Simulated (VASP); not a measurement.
# AlRh (Pm-3m) in VASP: further runs, part 3 of 3

VASP 6.6.1.

**4. Single point, PBE**

This run uses another cell than the first one, of 12.93 Å³/atom, 0.925 times its volume.

INCAR reads:

```
SYSTEM = AlRh
ALGO = Normal ; EDIFF = 1E-6
ENCUT = 520 ; GGA = PE
ISIF = 2 ; ISMEAR = 0
LASPH = .True. ; LCHARG = .False.
LREAL = .False. ; LWAVE = .False.
NBANDS = 16 ; NELM = 100
PREC = Accurate ; SIGMA = 0.1
```

KPOINTS reads:

```
k-points
0
Gamma
  8 8 8
  0 0 0
```

POSCAR reads:

```
AlRh
1.0
    2.9573393711      0.0000000000      0.0000000000
    0.0000000000      2.9573393711      0.0000000000
    0.0000000000      0.0000000000      2.9573393711
Al Rh
1 1
Direct
    0.0000000000      0.0000000000      0.0000000000
    0.5000000000      0.5000000000      0.5000000000
```

Potentials or basis: VASP PAW PBE potentials, release 64 (Al, Rh_pv).

Command:

```sh
$ cat potpaw_PBE.64/Al/POTCAR potpaw_PBE.64/Rh_pv/POTCAR > POTCAR
$ mpirun -np 1 vasp_std > vasp.out
```

OUTCAR:

```text
SYSTEM = AlRh
   EDIFF = 1E-6
   ENCUT = 520
   GGA = PE
   ISIF = 2
   ISMEAR = 0
   LASPH = .True.
   LREAL = .False.
   NELM = 100
   PREC = Accurate

 ion  position               nearest neighbor table
   1  0.000  0.000  0.000-   2 2.56   2 2.56   2 2.56   2 2.56   2 2.56   2 2.56   2 2.56   2 2.56

   2  0.500  0.500  0.500-   1 2.56   1 2.56   1 2.56   1 2.56   1 2.56   1 2.56   1 2.56   1 2.56

  LATTYP: Found a simple cubic cell.
 ALAT       =     2.9573393711

  Lattice vectors:

 A1 = (   2.9573393711,   0.0000000000,   0.0000000000)
 A2 = (   0.0000000000,   2.9573393711,   0.0000000000)
 A3 = (   0.0000000000,   0.0000000000,   2.9573393711)

Analysis of symmetry for initial positions (statically):
=====================================================================
 Subroutine PRICEL returns:
 Original cell was already a primitive cell.

 Routine SETGRP: Setting up the symmetry group for a
 simple cubic supercell.

 Subroutine GETGRP returns: Found 48 space group operations
 (whereof 48 operations were pure point group operations)
 out of a pool of 48 trial point group operations.

The static configuration has the point symmetry O_h .

Analysis of symmetry for dynamics (positions and initial velocities):
=====================================================================
 Subroutine PRICEL returns:
 Original cell was already a primitive cell.

 Routine SETGRP: Setting up the symmetry group for a
 simple cubic supercell.

 Subroutine GETGRP returns: Found 48 space group operations
 (whereof 48 operations were pure point group operations)
 out of a pool of 48 trial point group operations.

The dynamic configuration has the point symmetry O_h .

 Subroutine INISYM returns: Found 48 space group operations
 (whereof 48 operations are pure point group operations),
 and found     1 'primitive' translations

----------------------------------------------------------------------------------------

                                     Primitive cell

  volume of cell :      25.8645

  direct lattice vectors                    reciprocal lattice vectors
     2.957339371  0.000000000  0.000000000     0.338141780  0.000000000  0.000000000
     0.000000000  2.957339371  0.000000000     0.000000000  0.338141780  0.000000000
     0.000000000  0.000000000  2.957339371     0.000000000  0.000000000  0.338141780

  length of vectors
     2.957339371  2.957339371  2.957339371     0.338141780  0.338141780  0.338141780

  position of ions in fractional coordinates (direct lattice)
     0.000000000  0.000000000  0.000000000
     0.500000000  0.500000000  0.500000000

  ion indices of the primitive-cell ions
   primitive index   ion index
                 1           1
                 2           2

----------------------------------------------------------------------------------------

 KPOINTS: k-points

Automatic generation of k-mesh.
 Grid dimensions read from file:
 generate k-points for:    8    8    8

 Generating k-lattice:

  Cartesian coordinates                     Fractional coordinates (reciprocal lattice)
     0.042267723  0.000000000  0.000000000     0.125000000  0.000000000  0.000000000
     0.000000000  0.042267723  0.000000000     0.000000000  0.125000000  0.000000000
     0.000000000  0.000000000  0.042267723     0.000000000  0.000000000  0.125000000

  Length of vectors
     0.042267723  0.042267723  0.042267723

  Shift w.r.t. Gamma in fractional coordinates (k-lattice)
     0.000000000  0.000000000  0.000000000

 Subroutine IBZKPT returns following result:
 ===========================================

 Found     35 irreducible k-points:

 Following reciprocal coordinates:
            Coordinates               Weight
  0.000000  0.000000  0.000000      1.000000
  0.125000  0.000000  0.000000      6.000000
  0.250000  0.000000  0.000000      6.000000
  0.375000  0.000000  0.000000      6.000000
  0.500000  0.000000  0.000000      3.000000
  0.125000  0.125000  0.000000     12.000000
[... 16 lines left out ...]
  0.375000  0.375000  0.125000     24.000000
  0.500000  0.375000  0.125000     24.000000
 [... further k-points ...]
   k-points           NKPTS =     35   k-points in BZ     NKDIM =     35   number of bands    NBANDS=     16
   number of dos      NEDOS =    301   number of ions     NIONS =      2
   total plane-waves  NPLWV =  13824
   dimension x,y,z NGX =    24 NGY =   24 NGZ =   24
   dimension x,y,z NGXF=    48 NGYF=   48 NGZF=   48
   ions per type =               1   1
   NGX,Y,Z   is equivalent  to a cutoff of  13.49, 13.49, 13.49 a.u.
   NGXF,Y,Z  is equivalent  to a cutoff of  26.98, 26.98, 26.98 a.u.
 SYSTEM =  AlRh
   PREC   = accura    normal or accurate (medium, high low for compatibility)
   ISTART =      0    job   : 0-new  1-cont  2-samecut
   ICHARG =      2    charge: 1-file 2-atom 10-const
   ISPIN  =      1    spin polarized calculation?
   LNONCOLLINEAR =      F non collinear calculations
   LSORBIT =      F    spin-orbit coupling
   LASPH  =      T    aspherical Exc in radial PAW
   ENCUT  =  520.0 eV  38.22 Ry    6.18 a.u.   5.50  5.50  5.50*2*pi/ulx,y,z
   NELM   =    100;   NELMIN=  2; NELMDL= -5     # of ELM steps
   EDIFF  = 0.1E-05   stopping-criterion for ELM
   LREAL  =      F    real-space projection
   EDIFFG = 0.1E-04   stopping-criterion for IOM
   NSW    =      0    number of steps for IOM
   IBRION =     -1    ionic relax: 0-MD 1-quasi-New 2-CG
   NFREE  =      0    steps in history (QN), initial steepest desc. (CG)
   ISIF   =      2    stress and relaxation
   ISYM   =      2    0-nonsym 1-usesym 2-fastsym
   POTIM  = 0.5000    time-step for ionic-motion
   TEBEG  =    0.0;   TEEND  =   0.0 temperature during run
   PSTRESS=    0.0 pullay stress
   NELECT =      18.0000    total number of electrons
   NUPDOWN=      -1.0000    fix difference up-down
   EMIN   =  10.00;   EMAX   =-10.00  energy-range for DOS
   EFERMI =   0.00;   METHOD = LEGACY
   ISMEAR =     0;   SIGMA  =   0.10  broadening in eV -4-tet -1-fermi 0-gaus
   EFERMI_NEDOS =   21; number of points for ismear=-14 and -15
   IALGO  =     38    algorithm
   IMIX   =      4    mixing-type and parameters
     AMIX     =   0.40;   BMIX     =  1.00
     AMIX_MAG =   1.60;   BMIX_MAG =  1.00
  volume/ion in A,a.u.               =      12.93        87.27
  Fermi-wavevector in a.u.,A,eV,Ry     =   1.450768  2.741553 28.636542  2.104726
  Thomas-Fermi vector in A             =   2.568342
   LORBIT       =      0    0 simple, 1 ext, 2 COOP (PROOUT), +10 PAW based schemes
   GGA     = PE    functional components
   LHFCALC =     F    Hartree Fock is set to
   AEXX    =    0.0000 exact exchange contribution
   IVDW    =     0    specifies the selected vdW correction
   LEPSILON=     F    determine dielectric tensor
   LRPA    =     F    only Hartree local field effects (RPA)
 non-spin polarized calculation
 Gauss-broadening in eV      SIGMA  =   0.10
  energy-cutoff  :      520.00
  volume of cell :       25.86
 maximum number of plane-waves:       739
 NGX is ok and might be reduce to    24
   NGX = 11   NGY = 11   NGZ = 11

 number of electron      18.0000002 magnetization

 Free energy of the ion-electron system (eV)
  ---------------------------------------------------
  ext. energy  EPLUGINS =         0.00000000
  ---------------------------------------------------
  free energy    TOTEN  =       -13.11626715 eV

  energy without entropy =      -13.11098717  energy(sigma->0) =      -13.11362716

 E-fermi :  12.0465     XC(G=0): -12.7424

 val. band max:       12.0163612134   @ k =   0.5000   0.3750   0.2500
 cond. band min:      12.0482084315   @ k =   0.5000   0.3750   0.1250
 fundamental gap:      0.0318472181
 Fermi energy:        12.0464651937

 k-point     1 :       0.0000    0.0000    0.0000
  band No.  band energies     occupation
      1     -34.7921      2.00000
      2     -34.7921      2.00000
      3     -34.7921      2.00000
      4       0.9911      2.00000
      5       6.8869      2.00000
      6       6.8869      2.00000
[... 8 lines left out ...]
     15      26.2290      0.00000
     16      31.3924      0.00000
[... 419 lines left out ...]
 k-point    24 :       0.5000    0.3750    0.1250
  band No.  band energies     occupation
      1     -34.9334      2.00000
      2     -34.9083      2.00000
      3     -34.7894      2.00000
      4       4.8909      2.00000
      5       7.1494      2.00000
      6       7.8379      2.00000
[... 8 lines left out ...]
     15      24.4449      0.00000
     16      27.9660      0.00000

 [... further k-points ...]

------------------------ aborting loop because EDIFF is reached ----------------------------------------

  FORCE on cell =-STRESS in cart. coord.  units (eV):
  Direction    XX          YY          ZZ          XY          YZ          ZX
  --------------------------------------------------------------------------------------
  -------------------------------------------------------------------------------------
  Total        1.5707066      1.5707066      1.5707066      0.0000000      0.0000000      0.0000000
  in kB       97.2976059     97.2976059     97.2976059      0.0000000      0.0000000      0.0000000
  external PRESSURE =      97.2976059 kB  Pullay stress =       0.0000000 kB

 VOLUME and BASIS-vectors are now :
 -----------------------------------------------------------------------------
  energy-cutoff  :      520.00
  volume of cell :       25.86
      direct lattice vectors                 reciprocal lattice vectors
     2.957339371  0.000000000  0.000000000     0.338141780  0.000000000  0.000000000
     0.000000000  2.957339371  0.000000000     0.000000000  0.338141780  0.000000000
     0.000000000  0.000000000  2.957339371     0.000000000  0.000000000  0.338141780

 POSITION                                       TOTAL-FORCE (eV/Angst)
 -----------------------------------------------------------------------------------
      0.00000      0.00000      0.00000         0.000000      0.000000      0.000000
      1.47867      1.47867      1.47867         0.000000      0.000000      0.000000
 -----------------------------------------------------------------------------------
    total drift:                                0.000000     -0.000000     -0.000000

  FREE ENERGIE OF THE ION-ELECTRON SYSTEM (eV)
  ---------------------------------------------------
  free  energy   TOTEN  =       -13.1162671496 eV

  energy  without entropy=      -13.1109871746  energy(sigma->0) =      -13.11362716
```

Run time: 10 s. Hardware: 1 thread of Intel Xeon Platinum 8259CL at 2.50GHz (Skylake/Cascade Lake), shared host; peak memory 0.14 GiB.

What came out:

```yaml
Free_energy: -13.1163 eV
Pressure: 9.7 GPa
Band_gap_on_the_k_mesh: none (metal or under the smearing width)
```

Levels at points of the mesh, in eV from the Fermi level:
```tsv
k point	band 6	band 7	band 8	band 9	band 10	band 11	band 12	band 13
(0.00, 0.00, 0.00)	-5.16	-1.80	-1.80	-1.80	5.07	5.07	5.07	9.61
(0.50, 0.00, 0.00)	-4.44	-3.35	-3.35	-1.58	0.28	6.57	10.01	10.01
(0.50, 0.50, 0.00)	-2.99	-2.99	-2.65	-2.65	-0.58	3.53	4.50	9.94
(0.50, 0.50, 0.50)	-6.10	-0.50	-0.50	1.81	2.82	2.82	2.82	6.81
```

**5. Summary**

```tsv
cell	gap on the mesh (eV)	pressure (GPa)
Pm-3m, 13.99 Å³/atom	none	-6.0
Pm-3m, 13.46 Å³/atom	none	1.0
Pm-3m, 12.93 Å³/atom	none	9.7
```

Alike in all rows: task single point; level PBE; potentials or basis VASP PAW PBE potentials, release 64 (Al, Rh_pv); no spin polarisation; k mesh 8 × 8 × 8; cutoff (eV) 520; smearing gaussian 0.1 eV.

Every run on the cell as given and a fine mesh finds a metal.

Total energies depend on the potentials used, so only differences within one code and one set of settings carry meaning.
